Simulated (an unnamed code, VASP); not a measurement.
## Cross-check of TaC between VASP and the unnamed code

Wanted: the spread between two codes on one cell, functional and k mesh. The cell is taken from a series of runs on this material, whose earlier steps may have relaxed, scaled, displaced or heated it; both programs get it as it stands.

Main program and level: unnamed code; plane waves, with VASP 6.6.1 beside it; PBEsol.

## 1. The structure

It takes space group Immm (No. 71, orthorhombic). Conventional cell: a = 3.127 Å, b = 3.171 Å, c = 4.436 Å, α = 90.00°, β = 90.00°, γ = 90.00°. Nearest to C lie 6 Ta at 2.22 to 2.23 Å. Nearest to Ta lie 6 C at 2.22 to 2.23 Å. Farther neighbours are not listed.

Coordinates:

```xyz
2
Lattice="0.0154 2.2266 2.2181 2.2266 0.0154 2.2181 2.2420 2.2420 0.0000" Properties=species:S:1:pos:R:3 pbc="T T T"
C     2.2420    2.2420    2.2181
Ta    0.0154    2.2266    2.2181
```

## 2. VASP: zone-centre phonons, PBEsol

Second derivatives magnify differences that forces hide, and they need a tight electronic threshold.

Lines of VASP's logs that name or quote its potential files are left out.

INCAR

```
SYSTEM = TaC
PREC = Accurate
ENCUT = 600
EDIFF = 1E-08
NELM = 120
ISMEAR = 1
SIGMA = 0.2
LREAL = .FALSE.
ALGO = Normal
GGA = PS
NBANDS = 13
LASPH = .TRUE.
LORBIT = 11
LWAVE = .FALSE.
LCHARG = .FALSE.
ISIF = 2
IBRION = 8
GGA_COMPAT = .FALSE.
KPAR = 2
```

POSCAR

```
TaC
1.0
    0.0153543843      2.2266046441      2.2180615091
    2.2266046441      0.0153543843      2.2180615091
    2.2419590284      2.2419590284      0.0000000000
C Ta
1 1
Direct
    0.5000000000      0.5000000000      0.5000000000
    1.0000000000      0.0000000000      0.0000000000
```

KPOINTS

```
Automatic mesh
0
Gamma
16 16 16
0 0 0
```

Potentials, in the order of the species: C and Ta_pv (PBE family, release 64).

Run with:

```bash
$ mpirun -np 2 vasp_std
```

Numbers of over 12 decimals in the logs are rounded to 6 here.

The log of the run:

```text
[banner, memory and clock lines left out]
running    2 mpi-ranks, on    1 nodes
 distrk:  each k-point on    1 cores,    2 groups
 distr:  one band on    1 cores,    1 groups

 POSCAR found type information on POSCAR C Ta
 POSCAR found :  2 types and       2 ions
|                                                                             |
|               ----> ADVICE to this user running VASP <----                  |
|                                                                             |
|     You enforced a specific xc type in the INCAR file but a different       |
|     [... a line on the potential file left out ...]
|     I HOPE YOU KNOW WHAT YOU ARE DOING!                                     |
|                                                                             |

 LDA part: xc-table for (Slater+PW92), standard interpolation
 POSCAR, INCAR and KPOINTS ok, starting setup
 FFT: planning ... GRIDC
 FFT: planning ... GRID_SOFT
 FFT: planning ... GRID
 WAVECAR not read
 entering main loop
       N       E                     dE             d eps       ncg     rms          rms(c)
DAV:   1     0.867002822831E+02    0.86700E+02   -0.86658E+03 16146   0.126E+03
DAV:   2    -0.237376300118E+02   -0.11044E+03   -0.10539E+03 19556   0.318E+02
DAV:   3    -0.267513402318E+02   -0.30137E+01   -0.29828E+01 19698   0.467E+01
DAV:   4    -0.267729360714E+02   -0.21596E-01   -0.21562E-01 17977   0.426E+00
DAV:   5    -0.267730775209E+02   -0.14145E-03   -0.14144E-03 19746   0.320E-01    0.250E+01
DAV:   6    -0.235991074450E+02    0.31740E+01   -0.83474E+00 18757   0.260E+01    0.939E+00
DAV:   7    -0.235577873784E+02    0.41320E-01   -0.40139E-01 18811   0.497E+00    0.601E+00
DAV:   8    -0.235289594102E+02    0.28828E-01   -0.10806E-01 19286   0.246E+00    0.110E+00
DAV:   9    -0.235238170665E+02    0.51423E-02   -0.14428E-02 18941   0.761E-01    0.121E-01
DAV:  10    -0.235237735237E+02    0.43543E-04   -0.75906E-04 19996   0.334E-01    0.404E-02
DAV:  11    -0.235237358831E+02    0.37641E-04   -0.67042E-05 19397   0.814E-02    0.949E-03
DAV:  12    -0.235237357185E+02    0.16455E-06   -0.97505E-06 19291   0.268E-02    0.376E-03
DAV:  13    -0.235237352812E+02    0.43729E-06   -0.31413E-07 19690   0.510E-03    0.324E-03
DAV:  14    -0.235237352633E+02    0.17921E-07   -0.86123E-08 19391   0.223E-03    0.323E-04
DAV:  15    -0.235237352680E+02   -0.46657E-08   -0.28443E-09  8768   0.470E-04
   1 F= -.23523735E+02 E0= -.23524687E+02  d E =0.285380E-02
 Linear response reoptimize wavefunctions to high precision
DAV:   1    -0.235237352696E+02   -0.15752E-08   -0.46388E-10 11018   0.190E-04
DAV:   2    -0.235237352696E+02   -0.31832E-11   -0.49669E-11  8253   0.626E-05
 Linear response DOF=           4
 Linear response progress:
  Degree of freedom:   1/  4
       N       E                     dE             d eps       ncg     rms          rms(c)
RMM:   1    -0.123662141955E+00   -0.12366E+00    0.34523E-02 63387   0.212E+00
RMM:   2    -0.119496896951E+00    0.41652E-02   -0.33475E-03 49439   0.399E-01    0.147E-01
RMM:   3    -0.119828533313E+00   -0.33164E-03   -0.80755E-04 43781   0.178E-01    0.697E-02
RMM:   4    -0.120677039472E+00   -0.84851E-03   -0.43078E-04 46446   0.124E-01    0.168E-02
RMM:   5    -0.120710442140E+00   -0.33403E-04   -0.17511E-05 51265   0.324E-02    0.315E-03
RMM:   6    -0.120719614971E+00   -0.91728E-05   -0.13068E-06 51158   0.748E-03    0.121E-03
RMM:   7    -0.120711381387E+00    0.82336E-05   -0.15933E-07 53167   0.235E-03    0.218E-04
RMM:   8    -0.120713630192E+00   -0.22488E-05    0.14798E-08 53536   0.759E-04    0.116E-04
RMM:   9    -0.120712271100E+00    0.13591E-05   -0.83871E-11 52062   0.307E-04    0.156E-05
RMM:  10    -0.120712285886E+00   -0.14786E-07   -0.17317E-08 59167   0.927E-05    0.865E-06
RMM:  11    -0.120712362952E+00   -0.77066E-07   -0.44849E-09 55561   0.296E-05    0.185E-06
RMM:  12    -0.120712378559E+00   -0.15607E-07    0.24327E-09 55000   0.101E-05    0.110E-06
RMM:  13    -0.120712376824E+00    0.17354E-08   -0.29030E-09 40639   0.358E-06    0.686E-07
 first order change of Fermi-energy   0.30798E-04
 force on displaced ion       1 direction 1 : -12.748   0.105   0.000
 Linear response progress:
  Degree of freedom:   2/  4
       N       E                     dE             d eps       ncg     rms          rms(c)
RMM:   1    -0.123790649706E+00   -0.12379E+00    0.36191E-02 35567   0.214E+00
RMM:   2    -0.119731739029E+00    0.40589E-02   -0.34192E-03 27867   0.403E-01    0.149E-01
RMM:   3    -0.120063231238E+00   -0.33149E-03   -0.82550E-04 24620   0.180E-01    0.703E-02
RMM:   4    -0.120916977768E+00   -0.85375E-03   -0.43441E-04 26049   0.125E-01    0.170E-02
RMM:   5    -0.120953779273E+00   -0.36802E-04   -0.17789E-05 28719   0.327E-02    0.319E-03
RMM:   6    -0.120963302663E+00   -0.95234E-05   -0.13249E-06 28734   0.755E-03    0.125E-03
RMM:   7    -0.120955168178E+00    0.81345E-05   -0.16961E-07 29573   0.238E-03    0.220E-04
RMM:   8    -0.120957458959E+00   -0.22908E-05   -0.71212E-08 29855   0.763E-04    0.118E-04
RMM:   9    -0.120956138651E+00    0.13203E-05    0.66697E-09 28890   0.299E-04    0.148E-05
RMM:  10    -0.120956124612E+00    0.14039E-07   -0.18895E-08 33018   0.899E-05    0.831E-06
RMM:  11    -0.120956191025E+00   -0.66413E-07   -0.64568E-09 30760   0.278E-05    0.186E-06
RMM:  12    -0.120956209170E+00   -0.18145E-07    0.11361E-09 30354   0.984E-06    0.884E-07
RMM:  13    -0.120956208923E+00    0.24681E-09   -0.15140E-09 21132   0.327E-06    0.613E-07
 first order change of Fermi-energy  -0.53792E-05
 force on displaced ion       1 direction 3 :   0.000   0.000 -13.449
 Linear response progress:
  Degree of freedom:   3/  4
       N       E                     dE             d eps       ncg     rms          rms(c)
RMM:   1    -0.141916057543E+00   -0.14192E+00    0.10889E+01 29319   0.266E+01
RMM:   2    -0.170948294842E+00   -0.29032E-01   -0.28008E-02 44283   0.161E+00    0.119E-01
RMM:   3    -0.169961922461E+00    0.98637E-03   -0.18853E-03 53176   0.330E-01    0.585E-02
RMM:   4    -0.169181828187E+00    0.78009E-03   -0.26120E-04 57082   0.126E-01    0.204E-02
RMM:   5    -0.168931338820E+00    0.25049E-03   -0.23669E-05 57881   0.289E-02    0.459E-03
RMM:   6    -0.168918121668E+00    0.13217E-04   -0.40229E-06 55608   0.994E-03    0.983E-04
RMM:   7    -0.168914582395E+00    0.35393E-05   -0.25530E-06 59345   0.335E-03    0.365E-04
RMM:   8    -0.168915519580E+00   -0.93719E-06   -0.16473E-06 58199   0.143E-03    0.106E-04
RMM:   9    -0.168916674310E+00   -0.11547E-05   -0.89160E-07 55789   0.690E-04    0.382E-05
RMM:  10    -0.168917091051E+00   -0.41674E-06   -0.53678E-07 57918   0.362E-04    0.140E-05
RMM:  11    -0.168917226600E+00   -0.13555E-06   -0.29263E-07 62595   0.191E-04    0.232E-06
RMM:  12    -0.168917277920E+00   -0.51320E-07   -0.16421E-07 59922   0.108E-04    0.168E-06
RMM:  13    -0.168917244670E+00    0.33250E-07   -0.99184E-08 53439   0.658E-05    0.471E-06
RMM:  14    -0.168917251824E+00   -0.71534E-08   -0.61275E-08 47510   0.397E-05    0.500E-06
 first order change of Fermi-energy  -0.66342E-04
 force on displaced ion       2 direction 1 : -12.745   0.105   0.000
 Linear response progress:
  Degree of freedom:   4/  4
       N       E                     dE             d eps       ncg     rms          rms(c)
RMM:   1    -0.141433838451E+00   -0.14143E+00    0.10941E+01 16706   0.266E+01
RMM:   2    -0.170497069937E+00   -0.29063E-01   -0.27713E-02 24905   0.161E+00    0.122E-01
RMM:   3    -0.169497248212E+00    0.99982E-03   -0.19288E-03 29826   0.334E-01    0.597E-02
RMM:   4    -0.168705023963E+00    0.79222E-03   -0.26844E-04 31686   0.128E-01    0.206E-02
RMM:   5    -0.168457482117E+00    0.24754E-03   -0.24270E-05 32302   0.291E-02    0.480E-03
RMM:   6    -0.168440481889E+00    0.17000E-04   -0.44337E-06 31023   0.101E-02    0.999E-04
RMM:   7    -0.168436472799E+00    0.40091E-05   -0.32351E-06 33063   0.338E-03    0.355E-04
RMM:   8    -0.168437477236E+00   -0.10044E-05   -0.22584E-06 32536   0.143E-03    0.105E-04
RMM:   9    -0.168438651542E+00   -0.11743E-05   -0.13780E-06 31158   0.693E-04    0.376E-05
RMM:  10    -0.168439061722E+00   -0.41018E-06   -0.76667E-07 32455   0.364E-04    0.143E-05
RMM:  11    -0.168439186742E+00   -0.12502E-06   -0.44076E-07 35179   0.189E-04    0.240E-06
RMM:  12    -0.168439243162E+00   -0.56420E-07   -0.24923E-07 33164   0.107E-04    0.147E-06
RMM:  13    -0.168439272881E+00   -0.29719E-07   -0.14557E-07 32606   0.643E-05    0.124E-06
RMM:  14    -0.168439378577E+00   -0.10570E-06   -0.85687E-08 29421   0.483E-05    0.532E-06
RMM:  15    -0.168439271000E+00    0.10758E-06   -0.49107E-08 28710   0.347E-05    0.203E-06
RMM:  16    -0.168439300057E+00   -0.29057E-07   -0.32040E-08 25053   0.173E-05    0.608E-07
RMM:  17    -0.168439300631E+00   -0.57345E-09   -0.17794E-08 14882   0.950E-06    0.708E-07
 first order change of Fermi-energy   0.27345E-03
 force on displaced ion       2 direction 3 :   0.000   0.000 -13.446
 Linear response finished
```

From OUTCAR (step 2):

```text
ion  position               nearest neighbor table
   1  0.500  0.500  0.500-   2 2.22   2 2.22   2 2.23   2 2.23   2 2.23   2 2.23
   2  0.000  0.000  0.000-   1 2.22   1 2.22   1 2.23   1 2.23   1 2.23   1 2.23

  LATTYP: Found a body centered orthorhombic cell.
 ALAT       =     3.1271801072
 B/A-ratio  =     1.0138875138
 C/A-ratio  =     1.4185697229

 Subroutine GETGRP returns: Found  8 space group operations
 (whereof  8 operations were pure point group operations)

The static configuration has the point symmetry D_2h.

 Found    621 irreducible k-points:

   k-points           NKPTS =    621   k-points in BZ     NKDIM =    621   number of bands    NBANDS=     13

   dimension x,y,z NGX =    28 NGY =   28 NGZ =   28
   dimension x,y,z NGXF=    56 NGYF=   56 NGZF=   56

   ENCUT  =  600.0 eV  44.10 Ry    6.64 a.u.   6.28  6.28  6.33*2*pi/ulx,y,z

   NELECT =      15.0000    total number of electrons

 k-points in reciprocal lattice and weights: Automatic mesh
   0.00000000  0.00000000  0.00000000       0.000
   0.06250000  0.00000000  0.00000000       0.001
   0.12500000  0.00000000  0.00000000       0.001
   0.18750000  0.00000000  0.00000000       0.001
   0.25000000  0.00000000  0.00000000       0.001
   0.31250000  0.00000000  0.00000000       0.001
   0.37500000  0.00000000  0.00000000       0.001
   0.43750000  0.00000000  0.00000000       0.001
   0.50000000  0.00000000  0.00000000       0.000
[...]
0.25000000  0.25000000  0.50000000       0.000
  -0.25000000  0.25000000  0.50000000       0.000

 average (electrostatic) potential at core
       1 -46.8657       2 -34.9475

  Total       -0.2674483     -0.2674483      0.1052409     -0.3707150      0.0000000      0.0000000
  in kB      -19.4841388    -19.4841388      7.6670059    -27.0073237      0.0000000      0.0000000
  external PRESSURE =     -10.4337573 kB  Pullay stress =       0.0000000 kB

  energy-cutoff  :      600.00
  volume of cell :       21.99
      direct lattice vectors                 reciprocal lattice vectors
     0.015354384  2.226604644  2.218061509    -0.226116423  0.226116423  0.225422062
     2.226604644  0.015354384  2.218061509     0.226116423 -0.226116423  0.225422062
     2.241959028  2.241959028  0.000000000     0.223019241  0.223019241 -0.225422062

 POSITION                                       TOTAL-FORCE (eV/Angst)
 -----------------------------------------------------------------------------------
      2.24196      2.24196      2.21806         0.000000     -0.000000      0.000000
      0.00000      0.00000      0.00000        -0.000000      0.000000      0.000000
 -----------------------------------------------------------------------------------
    total drift:                                0.000000      0.000000      0.000000

 Eigenvectors and eigenvalues of the dynamical matrix
 ----------------------------------------------------

   1 f  =   17.082838 THz   107.334637 2PiTHz  569.822139 cm-1    70.648909 meV
             X         Y         Z           dx          dy          dz
      2.241959  2.241959  2.218062     0.000000    0.000000    0.968383
      0.000000  0.000000  0.000000     0.000000    0.000000   -0.249469

   2 f  =   16.699991 THz   104.929140 2PiTHz  557.051750 cm-1    69.065584 meV
             X         Y         Z           dx          dy          dz
      2.241959  2.241959  2.218062    -0.684751    0.684751    0.000000
      0.000000  0.000000  0.000000     0.176399   -0.176399   -0.000000

   3 f  =   16.562414 THz   104.064716 2PiTHz  552.462663 cm-1    68.496610 meV
             X         Y         Z           dx          dy          dz
      2.241959  2.241959  2.218062    -0.684749   -0.684749   -0.000000
      0.000000  0.000000  0.000000     0.176403    0.176403   -0.000000

   4 f/i=    0.000345 THz     0.002169 2PiTHz    0.011517 cm-1     0.001428 meV
             X         Y         Z           dx          dy          dz
      2.241959  2.241959  2.218062    -0.176403   -0.176403   -0.000000
      0.000000  0.000000  0.000000    -0.684749   -0.684749   -0.000000

   5 f/i=    0.000419 THz     0.002632 2PiTHz    0.013975 cm-1     0.001733 meV
             X         Y         Z           dx          dy          dz
      2.241959  2.241959  2.218062    -0.000000    0.000000    0.249469
      0.000000  0.000000  0.000000    -0.000000    0.000000    0.968383

   6 f/i=    0.000460 THz     0.002887 2PiTHz    0.015328 cm-1     0.001900 meV
             X         Y         Z           dx          dy          dz
      2.241959  2.241959  2.218062    -0.176399    0.176399   -0.000000
      0.000000  0.000000  0.000000    -0.684751    0.684751   -0.000000

 ELASTIC MODULI CONTR FROM IONIC RELAXATION (kBar)
 Direction    XX          YY          ZZ          XY          YZ          ZX
 --------------------------------------------------------------------------------
 XX           0.0000      0.0000      0.0000      0.0000      0.0000      0.0000
 YY           0.0000      0.0000      0.0000      0.0000      0.0000      0.0000
 ZZ           0.0000      0.0000      0.0000      0.0000      0.0000      0.0000
 XY           0.0000      0.0000      0.0000      0.0000      0.0000      0.0000
 YZ           0.0000      0.0000      0.0000      0.0000      0.0000      0.0000
 ZX           0.0000      0.0000      0.0000      0.0000      0.0000      0.0000
 --------------------------------------------------------------------------------
```

(Part 1 of 2 ends here.)

[Lines on the potential files, build, host, timing and source positions are cut from VASP's logs without a mark.]

[Logs are printed without paths, hosts, clocks, repeated set-up lines and the standing remarks that a program may print on its own settings, such as how far it seeks lower states.]

[Hosts, paths, dates, database ids (printed as entryN), source tags and the programs' standing remarks are cut or masked in the printed files.]

[VASP runs that did not converge can be left out without a line of their own.]
